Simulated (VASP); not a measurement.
# What goes wrong when LaS is relaxed with a bad input

Some relaxations of LaS get a fault in the input on purpose. Which of them show, and how? The starting structure is a measured crystal structure from the Crystallography Open Database.

Program: VASP 6.6.1. Level of theory: Kohn-Sham DFT with plane waves and PAW; PBEsol. Results are calculated unless marked as measured.

### 1. Set-up

The structure is cubic, space group Fm-3m (No. 225). The conventional cell has a = 5.854 Å, b = 5.854 Å, c = 5.854 Å, α = 90.00°, β = 90.00°, γ = 90.00°. Nearest to La lie 6 S at 2.93 Å. Nearest to S lie 6 La at 2.93 Å. Farther neighbours and most contacts between anions are not listed.

Coordinates:

```cif
data_structure
_symmetry_space_group_name_H-M 'P 1'
_symmetry_Int_Tables_number 1
_cell_length_a 4.1394
_cell_length_b 4.1394
_cell_length_c 4.1394
_cell_angle_alpha 60.000
_cell_angle_beta 60.000
_cell_angle_gamma 60.000
_cell_volume 50.15
loop_
_atom_site_label
_atom_site_type_symbol
_atom_site_fract_x
_atom_site_fract_y
_atom_site_fract_z
_atom_site_occupancy
La1 La 0.00000 0.00000 0.00000 1
S2 S 0.50000 0.50000 0.50000 1
```

### 2. Reference relaxation

Input file INCAR:

```
SYSTEM = LaS
PREC = Accurate
ENCUT = 450
EDIFF = 1E-06
NELM = 100
ISMEAR = 1
SIGMA = 0.15
LREAL = .FALSE.
ALGO = Normal
GGA = PS
NBANDS = 14
LORBIT = 11
LWAVE = .FALSE.
LCHARG = .FALSE.
KPAR = 2
IBRION = 2
NSW = 50
ISIF = 3
EDIFFG = -0.01
```

Input file POSCAR:

```
LaS
1.0
    0.0000000000      2.9270000000      2.9270000000
    2.9270000000      0.0000000000      2.9270000000
    2.9270000000      2.9270000000      0.0000000000
La S
1 1
Direct
    0.0000000000      0.0000000000      0.0000000000
    0.5000000000      0.5000000000      0.5000000000
```

Input file KPOINTS:

```
Automatic mesh
0
Gamma
14 14 14
0 0 0
```

Potentials, in the order of the species: La and S (PBE family, release 64).

Run with:

```console
> mpirun -np 2 vasp_std
```

Log:

```text
[banner, memory and clock lines left out]
running    2 mpi-ranks, on    1 nodes
 distrk:  each k-point on    1 cores,    2 groups
 distr:  one band on    1 cores,    1 groups

 POSCAR found type information on POSCAR LaS
 POSCAR found :  2 types and       2 ions
|                                                                             |
|               ----> ADVICE to this user running VASP <----                  |
|                                                                             |
|     You enforced a specific xc type in the INCAR file but a different       |
|     [... a line on the potential file left out ...]
|     I HOPE YOU KNOW WHAT YOU ARE DOING!                                     |
|                                                                             |

 LDA part: xc-table for (Slater+PW92), standard interpolation
 POSCAR, INCAR and KPOINTS ok, starting setup
 FFT: planning ... GRIDC
 FFT: planning ... GRID_SOFT
 FFT: planning ... GRID
 WAVECAR not read
 entering main loop
       N       E                     dE             d eps       ncg     rms          rms(c)
DAV:   1     0.139850848462E+03    0.13985E+03   -0.55944E+03  2952   0.141E+03
DAV:   2     0.185006933460E+01   -0.13800E+03   -0.13086E+03  3844   0.228E+02
DAV:   3    -0.133930331707E+02   -0.15243E+02   -0.14568E+02  4370   0.106E+02
DAV:   4    -0.142935170391E+02   -0.90048E+00   -0.77637E+00  5046   0.201E+01
DAV:   5    -0.143516014125E+02   -0.58084E-01   -0.57918E-01  4556   0.461E+00    0.459E+00
DAV:   6    -0.142050891247E+02    0.14651E+00   -0.42429E-01  4442   0.323E+00    0.312E+00
DAV:   7    -0.141879391500E+02    0.17150E-01   -0.98366E-02  5114   0.224E+00    0.132E+00
DAV:   8    -0.141883272700E+02   -0.38812E-03   -0.24279E-02  4614   0.139E+00    0.233E-01
DAV:   9    -0.141884944587E+02   -0.16719E-03   -0.58488E-03  5572   0.704E-01    0.120E-01
DAV:  10    -0.141888363512E+02   -0.34189E-03   -0.12224E-03  4160   0.295E-01    0.446E-02
DAV:  11    -0.141888870865E+02   -0.50735E-04   -0.90357E-04  5752   0.251E-01    0.432E-02
DAV:  12    -0.141889147361E+02   -0.27650E-04   -0.85415E-05  4616   0.766E-02    0.263E-02
DAV:  13    -0.141889285367E+02   -0.13801E-04   -0.37214E-05  4550   0.403E-02    0.168E-02
DAV:  14    -0.141889321144E+02   -0.35778E-05   -0.44426E-05  4636   0.582E-02    0.802E-03
DAV:  15    -0.141889323225E+02   -0.20811E-06   -0.26909E-06  4206   0.148E-02
   1 F= -.14188932E+02 E0= -.14188878E+02  d E =-.141889E+02
 curvature:   0.00 expect dE= 0.000E+00 dE for cont linesearch  0.000E+00
 trial: gam= 0.00000 g(F)=  0.186E-60 g(S)=  0.353E-01 ort = 0.000E+00 (trialstep = 0.100E+01)
 search vector abs. value=  0.353E-01
 bond charge predicted
       N       E                     dE             d eps       ncg     rms          rms(c)
DAV:   1    -0.144007501672E+02   -0.21182E+00   -0.66026E+00  3902   0.250E+01    0.300E+00
DAV:   2    -0.142354835597E+02    0.16527E+00   -0.47422E-01  4778   0.975E+00    0.114E+00
DAV:   3    -0.141886200725E+02    0.46863E-01   -0.22722E-01  4940   0.447E+00    0.617E-01
DAV:   4    -0.141893619930E+02   -0.74192E-03   -0.15280E-02  4926   0.131E+00    0.213E-01
DAV:   5    -0.141894968187E+02   -0.13483E-03   -0.36859E-03  5422   0.537E-01    0.137E-01
DAV:   6    -0.141896453165E+02   -0.14850E-03   -0.52849E-04  5346   0.134E-01    0.490E-02
DAV:   7    -0.141896308321E+02    0.14484E-04   -0.13258E-04  4892   0.106E-01    0.359E-02
DAV:   8    -0.141896390526E+02   -0.82204E-05   -0.16641E-05  4050   0.353E-02    0.171E-02
DAV:   9    -0.141896411692E+02   -0.21166E-05   -0.77877E-06  5240   0.180E-02    0.965E-03
DAV:  10    -0.141896437562E+02   -0.25870E-05   -0.11607E-05  3844   0.246E-02    0.345E-03
DAV:  11    -0.141896438572E+02   -0.10096E-06   -0.10950E-06  3340   0.135E-02
   2 F= -.14189644E+02 E0= -.14189618E+02  d E =-.711535E-03
 trial-energy change:   -0.000712  1 .order    0.000088   -0.035264    0.035441
 step:   0.5157(harm=  0.4987)  dis= 0.00000  next Energy=   -14.198135 (dE=-0.920E-02)
 bond charge predicted
       N       E                     dE             d eps       ncg     rms          rms(c)
DAV:   1    -0.142490568486E+02   -0.59413E-01   -0.15375E+00  3788   0.117E+01    0.140E+00
DAV:   2    -0.142076214946E+02    0.41435E-01   -0.16175E-01  5050   0.521E+00    0.522E-01
DAV:   3    -0.141980693424E+02    0.95522E-02   -0.39862E-02  4938   0.170E+00    0.200E-01
DAV:   4    -0.141981222615E+02   -0.52919E-04   -0.15446E-03  5484   0.251E-01    0.142E-01
DAV:   5    -0.141981579947E+02   -0.35733E-04   -0.30269E-04  5356   0.123E-01    0.537E-02
DAV:   6    -0.141981785129E+02   -0.20518E-04   -0.14257E-04  4628   0.988E-02    0.935E-03
DAV:   7    -0.141981814775E+02   -0.29646E-05   -0.26047E-05  5566   0.410E-02    0.914E-03
DAV:   8    -0.141981827538E+02   -0.12764E-05   -0.36149E-06  3792   0.143E-02    0.445E-03
DAV:   9    -0.141981834285E+02   -0.67466E-06   -0.17125E-06  3372   0.990E-03
   3 F= -.14198183E+02 E0= -.14198148E+02  d E =-.925111E-02
 curvature:  -0.25 expect dE=-0.196E-06 dE for cont linesearch -0.196E-06
 trial: gam=-0.00470 g(F)=  0.167E-66 g(S)=  0.785E-06 ort = 0.166E-03 (trialstep = 0.903E+00)
 search vector abs. value=  0.117E-09
 reached required accuracy - stopping structural energy minimisation
```

The job ended after 3.4 min (2 MPI ranks of AMD EPYC 7R43, shared host; peak memory 0.4 GiB; 6.7 min of CPU time).

Lines that name or quote the potential files are left out of all logs, and their timing lines are given in words.

Parts of OUTCAR (step 2):

```text
ion  position               nearest neighbor table
   1  0.000  0.000  0.000-   2 2.93   2 2.93   2 2.93   2 2.93   2 2.93   2 2.93
   2  0.500  0.500  0.500-   1 2.93   1 2.93   1 2.93   1 2.93   1 2.93   1 2.93

  LATTYP: Found a face centered cubic cell.
 ALAT       =     5.8540000000

 Subroutine GETGRP returns: Found 48 space group operations
 (whereof 48 operations were pure point group operations)

The static configuration has the point symmetry O_h .

 Found    104 irreducible k-points:

   k-points           NKPTS =    104   k-points in BZ     NKDIM =    104   number of bands    NBANDS=     14

   dimension x,y,z NGX =    30 NGY =   30 NGZ =   30
   dimension x,y,z NGXF=    60 NGYF=   60 NGZF=   60

   ENCUT  =  450.0 eV  33.07 Ry    5.75 a.u.   7.16  7.16  7.16*2*pi/ulx,y,z

   NELECT =      17.0000    total number of electrons

 k-points in reciprocal lattice and weights: Automatic mesh
   0.00000000  0.00000000  0.00000000       0.000
   0.07142857  0.00000000  0.00000000       0.003
   0.14285714  0.00000000  0.00000000       0.003
   0.21428571  0.00000000  0.00000000       0.003
   0.28571429  0.00000000  0.00000000       0.003
   0.35714286  0.00000000  0.00000000       0.003
   0.42857143  0.00000000  0.00000000       0.003
   0.50000000  0.00000000  0.00000000       0.001
   0.07142857  0.07142857  0.00000000       0.002
[...]
-0.28571429  0.42857143  0.21428571       0.009
  -0.28571429  0.50000000  0.21428571       0.004

 average (electrostatic) potential at core
       1 -95.0756       2 -83.3892

 E-fermi :   9.0267

 k-point     1 :       0.0000    0.0000    0.0000
  band No.  band energies     occupation
    ...
      4      -7.4019      2.00000
      5      -4.8687      2.00000
      6       5.8037      2.00000
      7       5.8037      2.00000
      8       5.8037      2.00000
      9       9.1950     -0.06720
     10       9.1950     -0.06720
     11       9.1950     -0.06720
     12      10.2083     -0.00000
     13      10.2083     -0.00000
    ...

 k-point     2 :       0.0714    0.0000    0.0000
  band No.  band energies     occupation
    ...
      4      -7.4051      2.00000
      5      -4.7527      2.00000
      6       5.6124      2.00000
      7       5.6856      2.00000
      8       5.6856      2.00000
      9       9.1668     -0.03367
     10       9.2739     -0.04176
     11       9.2739     -0.04176
     12      10.3513     -0.00000
     13      10.3513     -0.00000
    ...

 k-point     3 :       0.1429    0.0000    0.0000
  band No.  band energies     occupation
    ...
      4      -7.4140      2.00000
      5      -4.4637      2.00000
      6       5.1437      2.00000
      7       5.3944      2.00000
      8       5.3944      2.00000
      9       9.1427      0.03438
     10       9.4950     -0.00009
     11       9.4950     -0.00009
     12      10.6559     -0.00000
     13      10.6559     -0.00000
    ...

  Total       -0.0032941     -0.0032941     -0.0032941      0.0000000      0.0000000      0.0000000
  in kB       -0.1080218     -0.1080218     -0.1080218      0.0000000      0.0000000      0.0000000
  external PRESSURE =      -0.1080218 kB  Pullay stress =       0.0000000 kB

  energy-cutoff  :      450.00
  volume of cell :       48.86
      direct lattice vectors                 reciprocal lattice vectors
     0.000000000  2.901582797  2.901582797    -0.172319742  0.172319742  0.172319742
     2.901582797  0.000000000  2.901582797     0.172319742 -0.172319742  0.172319742
     2.901582797  2.901582797 -0.000000000     0.172319742  0.172319742 -0.172319742

 POSITION                                       TOTAL-FORCE (eV/Angst)
 -----------------------------------------------------------------------------------
      0.00000      0.00000      0.00000         0.000000      0.000000      0.000000
      2.90158      2.90158      2.90158         0.000000      0.000000     -0.000000
 -----------------------------------------------------------------------------------
    total drift:                               -0.000000      0.000000      0.000000

  FREE ENERGIE OF THE ION-ELECTRON SYSTEM (eV)
  ---------------------------------------------------
  free  energy   TOTEN  =       -14.1981834285 eV

  energy  without entropy=      -14.1980757554  energy(sigma->0) =      -14.19814754

 reached required accuracy - stopping structural energy minimisation

 total charge
# of ion       s       p       d       f       tot
--------------------------------------------------
    1        2.022   5.634   0.762   0.180   8.598
    2        1.318   2.421   0.000   0.000   3.740
--------------------------------------------------
tot          3.340   8.055   0.762   0.180  12.338

[... 3 further parts left out ...]
```

This run has no spin polarisation. Its electron count is odd, so without a moment it is a metal by construction. The PAW data sets were made with PBE, which is usual practice but a small mismatch for other functionals. The run keeps the 48 symmetry operations of its start, so it cannot find a distortion of lower symmetry.

The reference relaxation ends at 24.429 Å³ an atom.

### 3. Relaxation with too few electronic steps

A slip made on purpose: too few electronic steps. Against step 2 the input has NELM = 4 (also changed: NSW).

Edit INCAR of step 2 so:

```diff
@@ -4,3 +4,3 @@
 EDIFF = 1E-06
-NELM = 100
+NELM = 4
 ISMEAR = 1
@@ -16,3 +16,3 @@
 IBRION = 2
-NSW = 50
+NSW = 30
 ISIF = 3
```

POSCAR is that of step 2.

KPOINTS is that of step 2.

Run with:

```console
> mpirun -np 2 vasp_std
```

Log:

```text
[banner, memory and clock lines left out]
running    2 mpi-ranks, on    1 nodes
[...]
[... a notice as in an earlier step ...]

 LDA part: xc-table for (Slater+PW92), standard interpolation
 POSCAR, INCAR and KPOINTS ok, starting setup
[...]
entering main loop
       N       E                     dE             d eps       ncg     rms          rms(c)
[... 4 cycles as in an earlier step ...]
|                                                                             |
|           W    W    AA    RRRRR   N    N  II  N    N   GGGG   !!!           |
|           W    W   A  A   R    R  NN   N  II  NN   N  G    G  !!!           |
|           W    W  A    A  R    R  N N  N  II  N N  N  G       !!!           |
|           W WW W  AAAAAA  RRRRR   N  N N  II  N  N N  G  GGG   !            |
|           WW  WW  A    A  R   R   N   NN  II  N   NN  G    G                |
|           W    W  A    A  R    R  N    N  II  N    N   GGGG   !!!           |
|                                                                             |
[...]
|     The electronic self-consistency was not achieved in the given           |
   3 F= -.21500206E+02 E0= -.21500327E+02  d E =-.720669E+01
   4 F= -.12224021E+02 E0= -.12223734E+02  d E =0.206950E+01
   5 F= -.13161081E+02 E0= -.13160548E+02  d E =0.113244E+01
   6 F= -.13377643E+02 E0= -.13377161E+02  d E =0.915874E+00
   7 F= -.13461327E+02 E0= -.13460850E+02  d E =0.832191E+00
   8 F= -.13509717E+02 E0= -.13509261E+02  d E =0.783800E+00
   9 F= -.13533451E+02 E0= -.13533005E+02  d E =0.760066E+00
  10 F= -.14063719E+02 E0= -.14063593E+02  d E =-.530268E+00
  11 F= -.11671281E+02 E0= -.11671000E+02  d E =0.186217E+01
  12 F= -.23225666E+02 E0= -.23225846E+02  d E =-.969221E+01
  13 F= -.13621069E+02 E0= -.13620960E+02  d E =-.876176E-01
  14 F= -.14076178E+02 E0= -.14076147E+02  d E =-.542726E+00
  15 F= -.14169585E+02 E0= -.14169564E+02  d E =-.636134E+00
  16 F= -.14191637E+02 E0= -.14191611E+02  d E =-.658186E+00
  17 F= -.14196823E+02 E0= -.14196792E+02  d E =-.663371E+00
  18 F= -.14197958E+02 E0= -.14197925E+02  d E =-.664507E+00
  19 F= -.14198182E+02 E0= -.14198147E+02  d E =-.223916E-03
 trial-energy change:   -0.000224  1 .order   -0.000264   -0.000491   -0.000037
 step:   0.5550(harm=  0.4833)  dis= 0.00000  next Energy=   -14.198186 (dE=-0.228E-03)
 reached required accuracy - stopping structural energy minimisation
```

Wall time 6.4 min (2 MPI ranks); peak memory 0.44 GiB.

Parts of OUTCAR (step 3):

```text
  Total        0.0094174      0.0094174      0.0094174      0.0000000     -0.0000000      0.0000000
  in kB        0.3088437      0.3088437      0.3088437      0.0000000     -0.0000000      0.0000000
  external PRESSURE =       0.3088437 kB  Pullay stress =       0.0000000 kB

 POSITION                                       TOTAL-FORCE (eV/Angst)
 -----------------------------------------------------------------------------------
      0.00000      0.00000      0.00000        -0.000000      0.000000      0.000000
      2.90152      2.90152      2.90152         0.000000     -0.000000     -0.000000
 -----------------------------------------------------------------------------------
    total drift:                               -0.000000      0.000000      0.000000

  FREE ENERGIE OF THE ION-ELECTRON SYSTEM (eV)
  ---------------------------------------------------
  free  energy   TOTEN  =       -14.1981823360 eV

  energy  without entropy=      -14.1980750952  energy(sigma->0) =      -14.19814659

[... 2 parts as in an earlier step ...]

[... 2 further parts left out ...]
[key lines of the parts left out:]
E-fermi :   9.0275
```

Logs of long relaxations may skip ionic steps without a mark.

The search for the minimum reports success, but an electronic loop had used up its NELM cycles before it reached EDIFF, so the run counts as unconverged.

### 4. Relaxation with the cell held fixed (ISIF = 2)

A slip made on purpose: the cell held fixed (ISIF = 2). Against step 2 the input has ISIF = 2 (also changed: NELM).

Edit INCAR of step 3 so:

```diff
@@ -4,3 +4,3 @@
 EDIFF = 1E-06
-NELM = 4
+NELM = 60
 ISMEAR = 1
@@ -16,4 +16,4 @@
 IBRION = 2
-NSW = 30
-ISIF = 3
+NSW = 50
+ISIF = 2
 EDIFFG = -0.01
```

POSCAR is that of step 3.

KPOINTS is that of step 3.

Run with:

```console
> mpirun -np 2 vasp_std
```

Log:

```text
[... set-up lines as in an earlier step ...]
 entering main loop
       N       E                     dE             d eps       ncg     rms          rms(c)
[... 15 cycles as in an earlier step ...]
   1 F= -.14188932E+02 E0= -.14188878E+02  d E =-.141889E+02
[...]
reached required accuracy - stopping structural energy minimisation
```

Wall time 58 s (2 MPI ranks); peak memory 0.39 GiB.

OUTCAR, selected parts (step 4):

```text
  Total       -0.6980776     -0.6980776     -0.6980776      0.0000000      0.0000000      0.0000000
  in kB      -22.3005784    -22.3005784    -22.3005784      0.0000000      0.0000000      0.0000000
  external PRESSURE =     -22.3005784 kB  Pullay stress =       0.0000000 kB

 POSITION                                       TOTAL-FORCE (eV/Angst)
 -----------------------------------------------------------------------------------
      0.00000      0.00000      0.00000         0.000000     -0.000000      0.000000
      2.92700      2.92700      2.92700        -0.000000      0.000000     -0.000000
 -----------------------------------------------------------------------------------
    total drift:                               -0.000000      0.000000      0.000000

  FREE ENERGIE OF THE ION-ELECTRON SYSTEM (eV)
  ---------------------------------------------------
  free  energy   TOTEN  =       -14.1889323225 eV

  energy  without entropy=      -14.1887696107  energy(sigma->0) =      -14.18887809

[... 2 parts as in an earlier step ...]

[... 2 further parts left out ...]
[key lines of the parts left out:]
E-fermi :   8.7745
```

With the cell held fixed (ISIF = 2) the cell ends at 25.077 Å³ an atom, +2.65 % from the reference.

### 5. Relaxation with a cutoff far too low

A slip made on purpose: a cutoff far too low. Against step 2 the input has PREC = Normal and ENCUT = 140 (also changed: NELM).

Edit INCAR of step 4 so:

```diff
@@ -1,4 +1,4 @@
 SYSTEM = LaS
-PREC = Accurate
-ENCUT = 450
+PREC = Normal
+ENCUT = 140
 EDIFF = 1E-06
@@ -17,3 +17,3 @@
 NSW = 50
-ISIF = 2
+ISIF = 3
 EDIFFG = -0.01
```

POSCAR is that of step 4.

KPOINTS is that of step 4.

Run with:

```console
> mpirun -np 2 vasp_std
```

Log:

```text
[... set-up lines as in an earlier step ...]
 entering main loop
       N       E                     dE             d eps       ncg     rms          rms(c)
DAV:   1     0.629069958211E+02    0.62907E+02   -0.29829E+03  2938   0.389E+02
DAV:   2    -0.105862841319E+02   -0.73493E+02   -0.70307E+02  3828   0.146E+02
DAV:   3    -0.138281567133E+02   -0.32419E+01   -0.31484E+01  3898   0.341E+01
DAV:   4    -0.139313778871E+02   -0.10322E+00   -0.10294E+00  4696   0.574E+00
[...]
DAV:   9    -0.137862889202E+02   -0.69812E-05   -0.61726E-04  3852   0.154E-01    0.148E-01
DAV:  10    -0.137862630168E+02    0.25903E-04   -0.78813E-05  4664   0.505E-02    0.440E-02
DAV:  11    -0.137862629331E+02    0.83725E-07   -0.49357E-06  3992   0.144E-02
   1 F= -.13786263E+02 E0= -.13786347E+02  d E =-.137863E+02
[...]
2 F= -.53212984E+01 E0= -.53211323E+01  d E =0.846496E+01
[...]
3 F= -.14480258E+02 E0= -.14480291E+02  d E =-.693995E+00
[...]
4 F= -.14534767E+02 E0= -.14534767E+02  d E =-.748504E+00
[...]
5 F= -.14537034E+02 E0= -.14537026E+02  d E =-.750771E+00
[...]
reached required accuracy - stopping structural energy minimisation
```

Wall time 23 s (2 MPI ranks); peak memory 0.18 GiB.

(Part 1 of 2 ends here.)

[Lines on the potential files, build, host, timing and source positions are cut from VASP's logs without a mark.]

[Logs are printed without paths, hosts, clocks, repeated set-up lines and the standing remarks that a program may print on its own settings, such as how far it seeks lower states.]

[Hosts, paths, dates, database ids (printed as entryN), source tags and the programs' standing remarks are cut or masked in the printed files.]
